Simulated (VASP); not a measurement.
# CrO2: cell size against the level of theory, part 2 of 3

Which functional gives the lattice of CrO2 as experiment finds it, and is a dearer one worth its cost? The start is a cell from a database of measured crystal structures.

VASP 6.6.1, plane waves and PAW; the level of theory is named at each step.

Still holding for the runs below: The magnetic state follows from one typed start and may not be the lowest. The k-mesh is coarse for a metal. Oxides and halides of Cr are often magnetic insulators, and a metal at this level, without U or exact exchange, may be an artefact.

So far. Step 2 (Relaxation with PBE): It ends with a largest force of 0.002 eV/Å and a pressure of 0.03 GPa. The volume lies +1.4 % from that of the database's start. The conventional cell has a = 4.448 and c = 2.924 Å. The largest moment is 2.11 μB.

**3. Relaxation with LDA**

This step: LDA, spin-polarised from a ferromagnetic start; plane waves and PAW (Cr_pv, O) (VASP 6.6.1).

LDA, the lowest rung, knows the local density alone.

The input, INCAR:

```
SYSTEM = CrO2
PREC = Accurate
ENCUT = 560
EDIFF = 1E-06
NELM = 100
ISMEAR = -1
SIGMA = 0.05
LREAL = .FALSE.
ALGO = Normal
GGA = CA
NBANDS = 37
ISPIN = 2
MAGMOM = 3 3 0 0 0 0
LASPH = .TRUE.
LMAXMIX = 4
LORBIT = 11
LWAVE = .FALSE.
LCHARG = .FALSE.
KPAR = 2
IBRION = 2
NSW = 60
ISIF = 3
EDIFFG = -0.01
```

The input, POSCAR:

```
CrO2
1.0
    4.4210000000      0.0000000000      0.0000000000
    0.0000000000      4.4210000000      0.0000000000
    0.0000000000      0.0000000000      2.9170000000
Cr O
2 4
Direct
    0.0000000000      0.0000000000      0.0000000000
    0.5000000000      0.5000000000      0.5000000000
    0.3010000000      0.3010000000      0.0000000000
    0.1990000000      0.8010000000      0.5000000000
    0.6990000000      0.6990000000      0.0000000000
    0.8010000000      0.1990000000      0.5000000000
```

The input, KPOINTS:

```
Automatic mesh
0
Gamma
5 5 8
0 0 0
```

The projector-augmented-wave data sets are Cr_pv and O (PBE family, release 64).

Launch:

```sh
$ mpirun -np 2 vasp_std
```

Log:

```text
[banner, memory and clock lines left out]
running    2 mpi-ranks, on    1 nodes
 distrk:  each k-point on    1 cores,    2 groups
 distr:  one band on    1 cores,    1 groups

 POSCAR found type information on POSCAR CrO
 POSCAR found :  2 types and       6 ions
|                                                                             |
|               ----> ADVICE to this user running VASP <----                  |
|                                                                             |
|     You enforced a specific xc type in the INCAR file but a different       |
|     [... a line on the potential file left out ...]
|     I HOPE YOU KNOW WHAT YOU ARE DOING!                                     |
|                                                                             |

 LDA part: xc-table for (Slater(with rela. corr.)+CA(PZ))
 , standard interpolation
 POSCAR, INCAR and KPOINTS ok, starting setup
 FFT: planning ... GRIDC
 FFT: planning ... GRID_SOFT
 FFT: planning ... GRID
 WAVECAR not read
 entering main loop
       N       E                     dE             d eps       ncg     rms          rms(c)
DAV:   1     0.596755191629E+03    0.59676E+03   -0.26935E+04  4440   0.154E+03
DAV:   2    -0.185062861229E+02   -0.61526E+03   -0.56705E+03  4623   0.461E+02
DAV:   3    -0.700766370101E+02   -0.51570E+02   -0.50591E+02  4895   0.145E+02
DAV:   4    -0.709886355711E+02   -0.91200E+00   -0.90741E+00  5042   0.198E+01
DAV:   5    -0.710068115319E+02   -0.18176E-01   -0.18075E-01  5673   0.264E+00    0.429E+01
DAV:   6    -0.641780128666E+02    0.68288E+01   -0.79992E+01  5300   0.825E+01    0.394E+01
DAV:   7    -0.585696047648E+02    0.56084E+01   -0.58053E+01  5063   0.848E+01    0.195E+01
DAV:   8    -0.563201853257E+02    0.22494E+01   -0.55781E+00  4928   0.192E+01    0.827E+00
DAV:   9    -0.557109675867E+02    0.60922E+00   -0.10013E+00  5746   0.101E+01    0.230E+00
DAV:  10    -0.557188621604E+02   -0.78946E-02   -0.16138E-01  4680   0.255E+00    0.139E+00
DAV:  11    -0.557146427386E+02    0.42194E-02   -0.21715E-02  4930   0.149E+00    0.804E-01
DAV:  12    -0.557106918561E+02    0.39509E-02   -0.90105E-03  5355   0.812E-01    0.284E-01
DAV:  13    -0.557104425842E+02    0.24927E-03   -0.80196E-04  5270   0.261E-01    0.137E-01
DAV:  14    -0.557103162713E+02    0.12631E-03   -0.29252E-04  4880   0.156E-01    0.431E-02
DAV:  15    -0.557103055660E+02    0.10705E-04   -0.84695E-05  4909   0.703E-02    0.185E-02
DAV:  16    -0.557103036800E+02    0.18860E-05   -0.76520E-06  4448   0.288E-02    0.915E-03
DAV:  17    -0.557103038056E+02   -0.12555E-06   -0.66830E-07  2515   0.516E-03
   1 F= -.55710304E+02 E0= -.55701612E+02  d E =-.557103E+02  mag=     3.9999
 curvature:   0.00 expect dE= 0.000E+00 dE for cont linesearch  0.000E+00
 trial: gam= 0.00000 g(F)=  0.276E-01 g(S)=  0.549E+00 ort = 0.000E+00 (trialstep = 0.100E+01)
 search vector abs. value=  0.577E+00
 bond charge predicted
       N       E                     dE             d eps       ncg     rms          rms(c)
DAV:   1    -0.610209627914E+02   -0.53107E+01   -0.12955E+02  4453   0.102E+02    0.261E+01
DAV:   2    -0.566535956660E+02    0.43674E+01   -0.13550E+01  4670   0.392E+01    0.111E+01
DAV:   3    -0.560555784160E+02    0.59802E+00   -0.45587E+00  5760   0.215E+01    0.884E+00
DAV:   4    -0.556118103277E+02    0.44377E+00   -0.14854E+00  4525   0.131E+01    0.176E+00
DAV:   5    -0.555966571701E+02    0.15153E-01   -0.75979E-02  4860   0.196E+00    0.926E-01
DAV:   6    -0.555898537378E+02    0.68034E-02   -0.72492E-03  4733   0.676E-01    0.440E-01
DAV:   7    -0.555893115468E+02    0.54219E-03   -0.23101E-03  4682   0.290E-01    0.166E-01
DAV:   8    -0.555893657661E+02   -0.54219E-04   -0.19784E-04  5194   0.135E-01    0.752E-02
DAV:   9    -0.555893587564E+02    0.70097E-05   -0.10005E-04  4815   0.680E-02    0.200E-02
DAV:  10    -0.555893602818E+02   -0.15254E-05   -0.38947E-06  4749   0.135E-02    0.105E-02
DAV:  11    -0.555893600427E+02    0.23915E-06   -0.53610E-07  2395   0.516E-03
   2 F= -.55589360E+02 E0= -.55578002E+02  d E =0.120944E+00  mag=     3.9217
[...]
3 F= -.55839698E+02 E0= -.55830865E+02  d E =-.129394E+00  mag=     3.9984
[...]
4 F= -.55839755E+02 E0= -.55830916E+02  d E =-.129452E+00  mag=     3.9983
[...]
5 F= -.55840624E+02 E0= -.55831793E+02  d E =-.868341E-03  mag=     3.9982
 trial-energy change:   -0.000868  1 .order   -0.000858   -0.001688   -0.000028
 step:   0.9024(harm=  0.9030)  dis= 0.00288  next Energy=   -55.840624 (dE=-0.869E-03)
 bond charge predicted
       N       E                     dE             d eps       ncg     rms          rms(c)
DAV:   1    -0.558406242204E+02   -0.34740E-06   -0.11359E-04  4440   0.596E-02    0.583E-03
DAV:   2    -0.558406242662E+02   -0.45741E-07   -0.36038E-06  4646   0.166E-02
   6 F= -.55840624E+02 E0= -.55831796E+02  d E =-.868905E-03  mag=     3.9982
 curvature:  -0.45 expect dE=-0.154E-04 dE for cont linesearch -0.163E-07
 trial: gam= 0.00029 g(F)=  0.213E-07 g(S)=  0.339E-04 ort = 0.828E-05 (trialstep = 0.891E+00)
 search vector abs. value=  0.340E-04
 reached required accuracy - stopping structural energy minimisation
```

Wall time 2.8 min (2 MPI ranks of Intel Xeon Platinum 8259CL at 2.50GHz (Skylake/Cascade Lake), shared host); peak memory 0.44 GiB; 5.4 min of CPU time.

From OUTCAR (step 3):

```text
 Found     30 irreducible k-points:

   NELECT =      48.0000    total number of electrons

 E-fermi :   6.1330

 spin component 1
 k-point     1 :       0.0000    0.0000    0.0000
  band No.  band energies     occupation
    ...
     23       4.6678      1.00000
     24       4.9783      1.00000
     25       4.9783      1.00000
     26       5.0082      1.00000
     27       5.2994      1.00000
     28       7.3115      0.00000
     29       7.3998      0.00000
     30       9.9431      0.00000
     31       9.9431      0.00000
     32      10.6706      0.00000
    ...

 k-point     2 :       0.2000    0.0000    0.0000
  band No.  band energies     occupation
    ...
     23       4.9597      1.00000
     24       5.2182      1.00000
     25       5.3740      1.00000
     26       5.4717      1.00000
     27       5.5727      0.99999
     28       7.2185      0.00000
     29       7.8242      0.00000
     30       9.8014      0.00000
     31       9.8441      0.00000
     32      10.6556      0.00000
    ...

 k-point     3 :       0.4000    0.0000    0.0000
  band No.  band energies     occupation
    ...
     22       4.3502      1.00000
     23       5.2862      1.00000
     24       5.4743      1.00000
     25       5.6798      0.99988
     26       5.8554      0.99613
     27       6.1632      0.35338
     28       6.7569      0.00000
     29       8.9383      0.00000
     30       9.5926      0.00000
     31       9.6407      0.00000
    ...

 k-point     4 :       0.2000    0.2000    0.0000
  band No.  band energies     occupation
    ...
     23       4.6948      1.00000
     24       4.9859      1.00000
     25       5.4719      1.00000
     26       5.8075      0.99851
     27       5.9702      0.96287
     28       7.1614      0.00000
     29       8.0770      0.00000
     30       9.6144      0.00000
     31       9.9345      0.00000
     32      10.4850      0.00000
    ...

  Total        0.0225634      0.0225634      0.0565998      0.0000000      0.0000000      0.0000000
  in kB        0.6660832      0.6660832      1.6708541      0.0000000      0.0000000      0.0000000
  external PRESSURE =       1.0010068 kB  Pullay stress =       0.0000000 kB

  energy-cutoff  :      560.00
  volume of cell :       54.27
      direct lattice vectors                 reciprocal lattice vectors
     4.358322887  0.000000000  0.000000000     0.229446057  0.000000000  0.000000000
    -0.000000000  4.358322887  0.000000000    -0.000000000  0.229446057  0.000000000
     0.000000000  0.000000000  2.857249966     0.000000000  0.000000000  0.349986880

 POSITION                                       TOTAL-FORCE (eV/Angst)
 -----------------------------------------------------------------------------------
      0.00000      0.00000      0.00000        -0.000000      0.000000     -0.000000
      2.17916      2.17916      1.42862         0.000000      0.000000     -0.000000
      1.32007      1.32007      0.00000        -0.000235     -0.000235      0.000000
      0.85909      3.49923      1.42862         0.000235     -0.000235     -0.000000
      3.03825      3.03825      0.00000         0.000235      0.000235     -0.000000
      3.49923      0.85909      1.42862        -0.000235      0.000235     -0.000000
 -----------------------------------------------------------------------------------
    total drift:                                0.000000      0.000000      0.000000

  FREE ENERGIE OF THE ION-ELECTRON SYSTEM (eV)
  ---------------------------------------------------
  free  energy   TOTEN  =       -55.8406242662 eV

  energy  without entropy=      -55.8229669228  energy(sigma->0) =      -55.83179559

 total charge
# of ion       s       p       d       tot
------------------------------------------
    1        0.355   6.526   4.140  11.021
    2        0.355   6.526   4.140  11.021
    3        1.557   3.465   0.000   5.022
    4        1.557   3.465   0.000   5.022
    5        1.557   3.465   0.000   5.022
    6        1.557   3.465   0.000   5.022
--------------------------------------------------
tot          6.938  26.911   8.281  42.129

 magnetization (x)
# of ion       s       p       d       tot
------------------------------------------
    1        0.017   0.028   1.933   1.979
    2        0.017   0.028   1.933   1.979
    3       -0.002  -0.024   0.000  -0.026
    4       -0.002  -0.024   0.000  -0.026
    5       -0.002  -0.024   0.000  -0.026
    6       -0.002  -0.024   0.000  -0.026
--------------------------------------------------
tot          0.027  -0.042   3.867   3.852

[... 9 parts as in an earlier step ...]

[... 9 further parts left out ...]
```

CONTCAR:

```
CrO2
   1.00000000000000
     4.3583228869757269    0.0000000000000000    0.0000000000000000
    -0.0000000000000000    4.3583228869757269    0.0000000000000000
     0.0000000000000000    0.0000000000000000    2.8572499659706270
  Cr              O
     2     4
Direct
     0.0000000000000000    0.0000000000000000    0.0000000000000000
     0.5000000000000000    0.5000000000000000    0.5000000000000000
     0.3028855501606025    0.3028855501606025    0.0000000000000000
     0.1971144498393975    0.8028855501606025    0.5000000000000000
     0.6971144498393975    0.6971144498393975    0.0000000000000000
     0.8028855501606025    0.1971144498393975    0.5000000000000000
```

The PAW data sets were made with PBE, though LDA sets exist; this is a small mismatch.

Step by step:

| step | energy less that of the first step (eV) | largest force (eV/Å) | pressure (GPa) | volume (Å³) |
| --- | --- | --- | --- | --- |
| 1 | 0.0000 | 0.3784 | -13.27 | 57.01 |
| 2 | 0.1209 | 0.4960 | 23.10 | 50.76 |
| 3 | -0.1294 | 0.1003 | -0.22 | 54.28 |
| 4 | -0.1295 | 0.0913 | 0.25 | 54.21 |
| 5 | -0.1303 | 0.0006 | 0.13 | 54.27 |
| 6 | -0.1303 | 0.0003 | 0.10 | 54.27 |

| conventional cell, symmetrised | before | after | change |
| --- | --- | --- | --- |
| a (Å) | 4.421 | 4.358 | -1.4 % |
| b (Å) | 4.421 | 4.358 | -1.4 % |
| c (Å) | 2.917 | 2.857 | -2.0 % |
| volume (Å³/atom) | 9.50 | 9.05 | -4.8 % |

The atoms that moved most (Å, as changes of fractional coordinates times the final cell):

| atom | dx | dy | dz | length |
| --- | --- | --- | --- | --- |
| O3 | 0.008 | 0.008 | 0.000 | 0.012 |
| O4 | -0.008 | 0.008 | 0.000 | 0.012 |
| O6 | 0.008 | -0.008 | 0.000 | 0.012 |
| O5 | -0.008 | -0.008 | 0.000 | 0.012 |

Final coordinates:

```cif
data_structure
_symmetry_space_group_name_H-M 'P 1'
_symmetry_Int_Tables_number 1
_cell_length_a 4.3583
_cell_length_b 4.3583
_cell_length_c 2.8572
_cell_angle_alpha 90.000
_cell_angle_beta 90.000
_cell_angle_gamma 90.000
_cell_volume 54.27
loop_
_atom_site_label
_atom_site_type_symbol
_atom_site_fract_x
_atom_site_fract_y
_atom_site_fract_z
_atom_site_occupancy
Cr1 Cr 0.00000 0.00000 0.00000 1
Cr2 Cr 0.50000 0.50000 0.50000 1
O3 O 0.30289 0.30289 0.00000 1
O4 O 0.19711 0.80289 0.50000 1
O5 O 0.69711 0.69711 0.00000 1
O6 O 0.80289 0.19711 0.50000 1
```

Numbers from this step:

| Quantity | Value |
| --- | --- |
| free energy (TOTEN) | -55.8406 eV |
| energy at zero smearing | -55.8318 eV |
| Fermi energy | 6.133 eV |
| pressure | 0.1001 GPa |
| moment of the cell, from the last line of the log | 3.998 μB |
| SCF cycles over all ionic steps | 52 |

Spin moment in the PAW sphere by atom:

| atom | spin moment in the PAW sphere (μB) |
| --- | --- |
| Cr1 | 1.98 |
| Cr2 | 1.98 |
| O3 | -0.03 |
| O4 | -0.03 |
| O5 | -0.03 |
| O6 | -0.03 |

It ends at 9.046 Å³/atom, -4.8 % from the start, with 0.10 GPa left. The conventional cell has a = 4.358 and c = 2.857 Å. The largest moment is 1.98 μB.

**4. Relaxation with r2SCAN**

This step: r2SCAN, spin-polarised from a ferromagnetic start; plane waves and PAW (Cr_pv, O) (VASP 6.6.1).

r2SCAN adds the kinetic-energy density, costs more than a GGA and is run with LASPH.

INCAR: that of step 3 with these lines changed.

```diff
@@ -9,3 +9,4 @@
 ALGO = Normal
-GGA = CA
+METAGGA = R2SCAN
+LASPH = .TRUE.
 NBANDS = 37
@@ -13,3 +14,2 @@
 MAGMOM = 3 3 0 0 0 0
-LASPH = .TRUE.
 LMAXMIX = 4
```

POSCAR is that of step 3.

KPOINTS is that of step 3.

Launch:

```sh
$ mpirun -np 2 vasp_std
```

Log:

```text
[banner, memory and clock lines left out]
running    2 mpi-ranks, on    1 nodes
[...]
[... a notice as in an earlier step ...]

 LDA part: xc-table for (None), standard interpolation
 POSCAR, INCAR and KPOINTS ok, starting setup
[...]
entering main loop
       N       E                     dE             d eps       ncg     rms          rms(c)
DAV:   1     0.598035892651E+03    0.59804E+03   -0.27469E+04  4440   0.157E+03
DAV:   2    -0.421415141056E+02   -0.64018E+03   -0.59356E+03  4622   0.476E+02
DAV:   3    -0.954582558280E+02   -0.53317E+02   -0.52307E+02  4926   0.150E+02
DAV:   4    -0.964258649008E+02   -0.96761E+00   -0.95827E+00  5104   0.206E+01
[...]
DAV:  43    -0.671434839902E+02    0.22255E-04   -0.12026E-05  3521   0.113E-02    0.555E-01
DAV:  44    -0.671434786124E+02    0.53778E-05   -0.39477E-06  2930   0.678E-03    0.181E-01
DAV:  45    -0.671434784837E+02    0.12865E-06   -0.74879E-07  2634   0.318E-03
   1 F= -.67143478E+02 E0= -.67138893E+02  d E =-.671435E+02  mag=     4.0000
[... from here on, the cycles between the ionic steps are left out ...]
   2 F= -.67147347E+02 E0= -.67142596E+02  d E =-.386821E-02  mag=     4.0000
   3 F= -.67149758E+02 E0= -.67145062E+02  d E =-.627907E-02  mag=     4.0000
   4 F= -.67149753E+02 E0= -.67145061E+02  d E =-.627431E-02  mag=     4.0000
   5 F= -.67150864E+02 E0= -.67146079E+02  d E =-.111147E-02  mag=     4.0000
   6 F= -.67150900E+02 E0= -.67146128E+02  d E =-.114769E-02  mag=     4.0000
   7 F= -.67150901E+02 E0= -.67146127E+02  d E =-.114856E-02  mag=     4.0000
[...]
reached required accuracy - stopping structural energy minimisation
```

Run time: 21 min. Hardware: 2 MPI ranks; peak memory 0.54 GiB; 37 min of CPU time.

From OUTCAR (step 4):

```text
  Total       -0.0415830     -0.0415830      0.0589250      0.0000000      0.0000000      0.0000000
  in kB       -1.1747092     -1.1747092      1.6646135      0.0000000      0.0000000      0.0000000
  external PRESSURE =      -0.2282683 kB  Pullay stress =       0.0000000 kB

 POSITION                                       TOTAL-FORCE (eV/Angst)
 -----------------------------------------------------------------------------------
      0.00000      0.00000      0.00000        -0.000000      0.000000      0.000000
      2.20531      2.20531      1.45770        -0.000000      0.000000      0.000000
      1.33567      1.33567      0.00000        -0.003229     -0.003229      0.000000
      0.86964      3.54098      1.45770         0.003229     -0.003229      0.000000
      3.07494      3.07494      2.91540         0.003229      0.003229     -0.000000
      3.54098      0.86964      1.45770        -0.003229      0.003229     -0.000000
 -----------------------------------------------------------------------------------
    total drift:                                0.000000      0.000000     -0.000000

  FREE ENERGIE OF THE ION-ELECTRON SYSTEM (eV)
  ---------------------------------------------------
  free  energy   TOTEN  =       -67.1509013513 eV

  energy  without entropy=      -67.1413529992  energy(sigma->0) =      -67.14612718

 magnetization (x)
# of ion       s       p       d       tot
------------------------------------------
    1        0.172   0.035   2.152   2.359
    2        0.172   0.035   2.152   2.359
    3       -0.003  -0.124   0.000  -0.127
    4       -0.003  -0.124   0.000  -0.127
    5       -0.003  -0.124   0.000  -0.127
    6       -0.003  -0.124   0.000  -0.127
--------------------------------------------------
tot          0.331  -0.425   4.305   4.211

[... 2 parts as in an earlier step ...]

[... 2 further parts left out ...]
[key lines of the parts left out:]
E-fermi :   5.3396
```

The PAW data sets were made with PBE, which is usual practice but a small mismatch for other functionals.

Step by step:

| step | energy less that of the first step (eV) | largest force (eV/Å) | pressure (GPa) | volume (Å³) |
| --- | --- | --- | --- | --- |
| 1 | 0.0000 | 0.2421 | -1.64 | 57.01 |
| 2 | -0.0039 | 0.0397 | 2.38 | 56.22 |
| 3 | -0.0063 | 0.0693 | 0.83 | 56.51 |
| 4 | -0.0063 | 0.0765 | 0.73 | 56.53 |
| 5 | -0.0074 | 0.0159 | -0.14 | 56.74 |
| 6 | -0.0074 | 0.0028 | -0.02 | 56.71 |
| 7 | -0.0074 | 0.0046 | -0.02 | 56.71 |

| conventional cell, symmetrised | before | after | change |
| --- | --- | --- | --- |
| a (Å) | 4.421 | 4.411 | -0.2 % |
| b (Å) | 4.421 | 4.411 | -0.2 % |
| c (Å) | 2.917 | 2.915 | -0.1 % |
| volume (Å³/atom) | 9.50 | 9.45 | -0.5 % |

The atoms that moved most (Å, as changes of fractional coordinates times the final cell):

| atom | dx | dy | dz | length |
| --- | --- | --- | --- | --- |
| O4 | -0.008 | 0.008 | 0.000 | 0.011 |
| O3 | 0.008 | 0.008 | 0.000 | 0.011 |
| O6 | 0.008 | -0.008 | 0.000 | 0.011 |
| O5 | -0.008 | -0.008 | 0.000 | 0.011 |

The relaxed structure:

```cif
data_structure
_symmetry_space_group_name_H-M 'P 1'
_symmetry_Int_Tables_number 1
_cell_length_a 4.4106
_cell_length_b 4.4106
_cell_length_c 2.9154
_cell_angle_alpha 90.000
_cell_angle_beta 90.000
_cell_angle_gamma 90.000
_cell_volume 56.71
loop_
_atom_site_label
_atom_site_type_symbol
_atom_site_fract_x
_atom_site_fract_y
_atom_site_fract_z
_atom_site_occupancy
Cr1 Cr 0.00000 0.00000 0.00000 1
Cr2 Cr 0.50000 0.50000 0.50000 1
O3 O 0.30283 0.30283 0.00000 1
O4 O 0.19717 0.80283 0.50000 1
O5 O 0.69717 0.69717 0.00000 1
O6 O 0.80283 0.19717 0.50000 1
```

It ends at 9.452 Å³/atom, -0.5 % from the start, with -0.02 GPa left. The conventional cell has a = 4.411 and c = 2.915 Å. The largest moment is 2.36 μB.

(Part 2 of 3 ends here.)

[Lines on the potential files, build, host, timing and source positions are cut from VASP's logs without a mark.]

[Logs are printed without paths, hosts, clocks, repeated set-up lines and the standing remarks that a program may print on its own settings, such as how far it seeks lower states.]

[Hosts, paths, dates, database ids (printed as entryN), source tags and the programs' standing remarks are cut or masked in the printed files.]

[A measured line is paired with the nearest computed mode of its activity, which favours agreement.]

[In band tables of VASP the shares of atoms and orbitals are scaled to a sum of 1 inside the atoms' spheres.]
